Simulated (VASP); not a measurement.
# HgPd (P4/mmm) in VASP: relaxation of cell and atoms with r2SCAN

Aim: the relaxation of cell and atoms of HgPd with r2SCAN.

Program: VASP 6.6.1. These are calculated values, not measurements. Logs are shortened: lines on timing, memory, paths and dates and some standing lists are left out, and cuts for length are marked.

## Step 1: The cell of the first run

The structure is tetragonal, space group P4/mmm (No. 123). The conventional cell has a = 3.026 Å, b = 3.026 Å, c = 3.702 Å, α = 90.00°, β = 90.00°, γ = 90.00°. Within 3.8 Å of Hg (site symmetry 4/mmm) lie 8 Pd at 2.83 Å and 6 Hg at 3.03 to 3.70 Å. Pd (site symmetry 4/mmm) has 8 Hg at 2.83 Å and 6 Pd at 3.03 to 3.70 Å within 3.8 Å.

## Step 2: Relaxation of cell and atoms, r2SCAN

File POSCAR:

```
HgPd
1.0
    3.0260000000      0.0000000000      0.0000000000
    0.0000000000      3.0260000000      0.0000000000
    0.0000000000      0.0000000000      3.7020000000
Hg Pd
1 1
Direct
    0.0000000000      0.0000000000      0.0000000000
    0.5000000000      0.5000000000      0.5000000000
```

File INCAR.step1:

```
PREC = Accurate
ENCUT = 600
ISMEAR = 0
SIGMA = 0.1
LREAL = False
LASPH = True
NELM = 100
GGA = PE
ALGO = Normal
EDIFF = 1E-4
LWAVE = True
LCHARG = False
```

File INCAR.step2:

```
PREC = Accurate
ENCUT = 600
EDIFF = 1E-6
ISMEAR = 0
SIGMA = 0.1
LREAL = False
LASPH = True
NELM = 100
ALGO = Normal
ISIF = 3
LWAVE = False
LCHARG = False
METAGGA = R2SCAN
LMIXTAU = True
IBRION = 2
NSW = 100
EDIFFG = -0.005
ISTART = 1
```

File KPOINTS:

```
regular mesh
0
Gamma
  14 14 12
```

Potentials or basis: VASP PAW PBE potentials, release 64 (Hg, Pd).

On the command line:

```sh
cat potpaw_PBE.64/Hg/POTCAR potpaw_PBE.64/Pd/POTCAR > POTCAR
cp INCAR.step1 INCAR
mpirun -np 1 vasp_std > vasp.out
cp INCAR.step2 INCAR
mpirun -np 1 vasp_std > vasp.out
```

OUTCAR:

```text
PREC = Accurate
   ENCUT = 600
   EDIFF = 1E-6
   ISMEAR = 0
   LREAL = False
   LASPH = True
   NELM = 100
   ISIF = 3
   METAGGA = R2SCAN
   IBRION = 2
   NSW = 100
   EDIFFG = -0.005
   ISTART = 1

 ion  position               nearest neighbor table
   1  0.000  0.000  0.000-   2 2.83   2 2.83   2 2.83   2 2.83   2 2.83   2 2.83   2 2.83   2 2.83

   2  0.500  0.500  0.500-   1 2.83   1 2.83   1 2.83   1 2.83   1 2.83   1 2.83   1 2.83   1 2.83

  LATTYP: Found a simple tetragonal cell.
 ALAT       =     3.0260000000
 C/A-ratio  =     1.2233972241

  Lattice vectors:

 A1 = (   3.0260000000,   0.0000000000,   0.0000000000)
 A2 = (   0.0000000000,   3.0260000000,   0.0000000000)
 A3 = (   0.0000000000,   0.0000000000,   3.7020000000)

Analysis of symmetry for initial positions (statically):
=====================================================================
 Subroutine PRICEL returns:
 Original cell was already a primitive cell.

 Routine SETGRP: Setting up the symmetry group for a
 simple tetragonal supercell.

 Subroutine GETGRP returns: Found 16 space group operations
 (whereof 16 operations were pure point group operations)
 out of a pool of 16 trial point group operations.

The static configuration has the point symmetry D_4h.

Analysis of symmetry for dynamics (positions and initial velocities):
=====================================================================
 Subroutine PRICEL returns:
 Original cell was already a primitive cell.

 Routine SETGRP: Setting up the symmetry group for a
 simple tetragonal supercell.

 Subroutine GETGRP returns: Found 16 space group operations
 (whereof 16 operations were pure point group operations)
 out of a pool of 16 trial point group operations.

The dynamic configuration has the point symmetry D_4h.

 Subroutine INISYM returns: Found 16 space group operations
 (whereof 16 operations are pure point group operations),
 and found     1 'primitive' translations

----------------------------------------------------------------------------------------

                                     Primitive cell

  volume of cell :      33.8980

  direct lattice vectors                    reciprocal lattice vectors
     3.026000000  0.000000000  0.000000000     0.330469266  0.000000000  0.000000000
     0.000000000  3.026000000  0.000000000     0.000000000  0.330469266  0.000000000
     0.000000000  0.000000000  3.702000000     0.000000000  0.000000000  0.270124257

  length of vectors
     3.026000000  3.026000000  3.702000000     0.330469266  0.330469266  0.270124257

  position of ions in fractional coordinates (direct lattice)
     0.000000000  0.000000000  0.000000000
     0.500000000  0.500000000  0.500000000

  ion indices of the primitive-cell ions
   primitive index   ion index
                 1           1
                 2           2

----------------------------------------------------------------------------------------

 KPOINTS: regular mesh

Automatic generation of k-mesh.
 Grid dimensions read from file:
 generate k-points for:   14   14   12

 Generating k-lattice:

  Cartesian coordinates                     Fractional coordinates (reciprocal lattice)
     0.023604948  0.000000000  0.000000000     0.071428571  0.000000000  0.000000000
     0.000000000  0.023604948  0.000000000     0.000000000  0.071428571  0.000000000
     0.000000000  0.000000000  0.022510355     0.000000000  0.000000000  0.083333333

  Length of vectors
     0.023604948  0.023604948  0.022510355

  Shift w.r.t. Gamma in fractional coordinates (k-lattice)
     0.000000000  0.000000000  0.000000000

 Subroutine IBZKPT returns following result:
 ===========================================

 Found    252 irreducible k-points:

 Following reciprocal coordinates:
            Coordinates               Weight
  0.000000  0.000000  0.000000      1.000000
  0.071429  0.000000  0.000000      4.000000
  0.142857  0.000000  0.000000      4.000000
  0.214286  0.000000  0.000000      4.000000
  0.285714  0.000000  0.000000      4.000000
  0.357143  0.000000  0.000000      4.000000
[... 16 lines left out ...]
  0.285714  0.214286  0.000000      8.000000
  0.357143  0.214286  0.000000      8.000000
 [... further k-points ...]
   k-points           NKPTS =    252   k-points in BZ     NKDIM =    252   number of bands    NBANDS=     15
   number of dos      NEDOS =    301   number of ions     NIONS =      2
   total plane-waves  NPLWV =  17280
   dimension x,y,z NGX =    24 NGY =   24 NGZ =   30
   dimension x,y,z NGXF=    48 NGYF=   48 NGZF=   60
   ions per type =               1   1
   NGX,Y,Z   is equivalent  to a cutoff of  13.19, 13.19, 13.47 a.u.
   NGXF,Y,Z  is equivalent  to a cutoff of  26.37, 26.37, 26.94 a.u.
 SYSTEM =  unknown system
   PREC   = accura    normal or accurate (medium, high low for compatibility)
   ISTART =      1    job   : 0-new  1-cont  2-samecut
   ICHARG =      0    charge: 1-file 2-atom 10-const
   ISPIN  =      1    spin polarized calculation?
   LNONCOLLINEAR =      F non collinear calculations
   LSORBIT =      F    spin-orbit coupling
   LASPH  =      T    aspherical Exc in radial PAW
   ENCUT  =  600.0 eV  44.10 Ry    6.64 a.u.   6.04  6.04  7.39*2*pi/ulx,y,z
   NELM   =    100;   NELMIN=  2; NELMDL=  0     # of ELM steps
   EDIFF  = 0.1E-05   stopping-criterion for ELM
   LREAL  =      F    real-space projection
   EDIFFG = -.5E-02   stopping-criterion for IOM
   NSW    =    100    number of steps for IOM
   IBRION =      2    ionic relax: 0-MD 1-quasi-New 2-CG
   NFREE  =      1    steps in history (QN), initial steepest desc. (CG)
   ISIF   =      3    stress and relaxation
   ISYM   =      2    0-nonsym 1-usesym 2-fastsym
   POTIM  = 0.5000    time-step for ionic-motion
   TEBEG  =    0.0;   TEEND  =   0.0 temperature during run
   PSTRESS=    0.0 pullay stress
   NELECT =      22.0000    total number of electrons
   NUPDOWN=      -1.0000    fix difference up-down
   EMIN   =  10.00;   EMAX   =-10.00  energy-range for DOS
   EFERMI =   0.00;   METHOD = LEGACY
   ISMEAR =     0;   SIGMA  =   0.10  broadening in eV -4-tet -1-fermi 0-gaus
   EFERMI_NEDOS =   21; number of points for ismear=-14 and -15
   IALGO  =     38    algorithm
   IMIX   =      4    mixing-type and parameters
     AMIX     =   0.40;   BMIX     =  1.00
     AMIX_MAG =   1.60;   BMIX_MAG =  1.00
  volume/ion in A,a.u.               =      16.95       114.38
  Fermi-wavevector in a.u.,A,eV,Ry     =   1.417395  2.678489 27.334231  2.009009
  Thomas-Fermi vector in A             =   2.538630
   LORBIT       =      0    0 simple, 1 ext, 2 COOP (PROOUT), +10 PAW based schemes
   METAGGA = R2SCAN    functional components
   LHFCALC =     F    Hartree Fock is set to
   AEXX    =    0.0000 exact exchange contribution
   IVDW    =     0    specifies the selected vdW correction
   LEPSILON=     F    determine dielectric tensor
   LRPA    =     F    only Hartree local field effects (RPA)
 conjugate gradient relaxation of ions
 non-spin polarized calculation
 Gauss-broadening in eV      SIGMA  =   0.10
  energy-cutoff  :      600.00
  volume of cell :       33.90
 maximum number of plane-waves:      1152
   NGX = 13   NGY = 13   NGZ = 15

--------------------------------------- Ionic step        1  -------------------------------------------

 number of electron      22.0000000 magnetization

 Free energy of the ion-electron system (eV)
  ---------------------------------------------------
  ext. energy  EPLUGINS =         0.00000000
  ---------------------------------------------------
  free energy    TOTEN  =       -72.67664724 eV

  energy without entropy =      -72.67390902  energy(sigma->0) =      -72.67527813

------------------------ aborting loop because EDIFF is reached ----------------------------------------

  FORCE on cell =-STRESS in cart. coord.  units (eV):
  Direction    XX          YY          ZZ          XY          YZ          ZX
  --------------------------------------------------------------------------------------
  -------------------------------------------------------------------------------------
  Total        1.2270184      1.2270184      1.3877024      0.0000000      0.0000000     -0.0000000
  in kB       57.9945769     57.9945769     65.5892510      0.0000000      0.0000000     -0.0000000
  external PRESSURE =      60.5261349 kB  Pullay stress =       0.0000000 kB
[... 89 lines left out ...]
  FREE ENERGIE OF THE ION-ELECTRON SYSTEM (eV)
  ---------------------------------------------------
  free  energy   TOTEN  =       -72.7022615406 eV

  energy  without entropy=      -72.6993374073  energy(sigma->0) =      -72.70079947

[... ionic steps 4 to 10 ...]

--------------------------------------- Ionic step       11  -------------------------------------------

 number of electron      22.0000000 magnetization

------------------------ aborting loop because EDIFF is reached ----------------------------------------

  FORCE on cell =-STRESS in cart. coord.  units (eV):
  Direction    XX          YY          ZZ          XY          YZ          ZX
  --------------------------------------------------------------------------------------
  -------------------------------------------------------------------------------------
  Total        0.0146067      0.0146067      0.0104965      0.0000000      0.0000000     -0.0000000
  in kB        0.6629670      0.6629670      0.4764129      0.0000000      0.0000000     -0.0000000
  external PRESSURE =       0.6007823 kB  Pullay stress =       0.0000000 kB
[... 57 lines left out ...]
  energy  without entropy=      -72.7003718151  energy(sigma->0) =      -72.70172429

--------------------------------------- Ionic step       13  -------------------------------------------

 number of electron      22.0000000 magnetization

 Free energy of the ion-electron system (eV)
  ---------------------------------------------------
  ext. energy  EPLUGINS =         0.00000000
  ---------------------------------------------------
  free energy    TOTEN  =       -72.70310016 eV

  energy without entropy =      -72.70040474  energy(sigma->0) =      -72.70175245

 E-fermi :   6.4041     XC(G=0): -13.1318

 val. band max:        6.3963227914   @ k =   0.3571   0.0714   0.4167
 cond. band min:       6.4065271257   @ k =   0.2857   0.2857   0.5000
 fundamental gap:      0.0102043343
 Fermi energy:         6.4040671034

 k-point     1 :       0.0000    0.0000    0.0000
  band No.  band energies     occupation
      1      -3.2927      2.00000
      2      -2.4659      2.00000
      3      -2.0760      2.00000
      4      -0.9173      2.00000
      5      -0.9173      2.00000
      6      -0.4664      2.00000
      7       2.9947      2.00000
      8       3.5534      2.00000
      9       4.8059      2.00000
     10       4.8059      2.00000
     11       4.9655      2.00000
     12       8.9716      0.00000
     13      14.4780      0.00000
     14      15.0853      0.00000
     15      15.0853      0.00000
[... 397 lines left out ...]
 k-point    24 :       0.3571    0.2143    0.0000
  band No.  band energies     occupation
      1      -1.7169      2.00000
      2      -1.5817      2.00000
      3      -1.5116      2.00000
      4      -1.2617      2.00000
      5      -1.1892      2.00000
      6       0.6203      2.00000
      7       3.6135      2.00000
      8       3.6230      2.00000
      9       3.6810      2.00000
     10       4.4327      2.00000
     11       4.5769      2.00000
     12       8.4257      0.00000
     13      13.4164      0.00000
     14      14.4929      0.00000
     15      16.5109      0.00000

 [... further k-points ...]

------------------------ aborting loop because EDIFF is reached ----------------------------------------

  FORCE on cell =-STRESS in cart. coord.  units (eV):
  Direction    XX          YY          ZZ          XY          YZ          ZX
  --------------------------------------------------------------------------------------
  -------------------------------------------------------------------------------------
  Total        0.0022112      0.0022112     -0.0021195      0.0000000      0.0000000      0.0000000
  in kB        0.1003167      0.1003167     -0.0961556      0.0000000      0.0000000      0.0000000
  external PRESSURE =       0.0348260 kB  Pullay stress =       0.0000000 kB
[... 17 lines left out ...]
  FREE ENERGIE OF THE ION-ELECTRON SYSTEM (eV)
  ---------------------------------------------------
  free  energy   TOTEN  =       -72.7031001649 eV

  energy  without entropy=      -72.7004047369  energy(sigma->0) =      -72.70175245

 reached required accuracy - stopping structural energy minimisation
```

Run time: 36 min. Hardware: 1 thread of Intel Xeon 6975P-C (Granite Rapids), shared host; peak memory 0.31 GiB.

Results:

| Property | Result |
| --- | --- |
| Free energy | -72.7031 eV |
| Relaxed volume | 17.66 Å³/atom |
| Relaxed cell | a = 3.048 Å, b = 3.048 Å, c = 3.800 Å, α = 90.00°, β = 90.00°, γ = 90.00° |
| Space group after relaxing (to 0.1 Å) | P4/mmm (No. 123) |
| Energy gained by relaxing | 13.2 meV/atom |
| Ionic steps | 13 |
| Pressure after relaxing | 0.0 GPa |
| Band gap on the k mesh | zero (bands 11 and 12 overlap by 3.94 eV) |

Step by step:
```tsv
step	energy change (eV)	largest force (eV/Å)	pressure (GPa)	volume (Å³)
1	0.0000	0.0000	6.05	33.90
2	0.0079	0.0000	-5.61	37.14
3	-0.0256	0.0000	-0.05	35.34
4	-0.0256	0.0000	0.04	35.31
5	-0.0259	0.0000	0.05	35.31
6	-0.0264	0.0000	0.05	35.30
7	-0.0259	0.0000	0.09	35.29
8	-0.0265	0.0000	0.06	35.30
9	-0.0265	0.0000	0.04	35.30
10	-0.0263	0.0000	0.07	35.30
11	-0.0265	0.0000	0.06	35.30
12	-0.0264	0.0000	-0.16	35.36
13	-0.0265	0.0000	0.00	35.32
```

Final structure:
```
CELL_PARAMETERS angstrom
3.04835 0.00000 0.00000
0.00000 3.04835 0.00000
0.00000 0.00000 3.80047
ATOMIC_POSITIONS crystal
Hg 0.00000 0.00000 0.00000
Pd 0.50000 0.50000 0.50000
```

Levels at points of the mesh, in eV from the Fermi level:
```tsv
k point	band 7	band 8	band 9	band 10	band 11	band 12	band 13	band 14	band 15
(0.00, 0.00, 0.00)	-3.41	-2.85	-1.60	-1.60	-1.44	2.57	8.07	8.68	8.68
(0.50, 0.00, 0.00)	-3.76	-3.51	-3.42	-2.44	-1.97	0.26	9.84	10.00	11.00
(0.50, 0.50, 0.00)	-1.85	-1.82	-1.82	-0.85	0.21	0.21	3.03	6.56	10.27
(0.00, 0.00, 0.50)	-5.31	-3.76	-2.35	-2.35	-1.99	-1.57	13.06	13.06	14.67
(0.50, 0.00, 0.50)	-3.08	-1.81	-1.59	-1.45	-1.31	-0.61	1.74	4.47	14.42
(0.50, 0.50, 0.50)	-4.00	-4.00	-1.78	-0.85	1.50	5.45	5.45	6.59	6.59
```

Caveat: the PAW data sets were made with another functional, which shifts forces and pressure a little; spin-orbit coupling is left out, which moves the levels of the heavy elements.
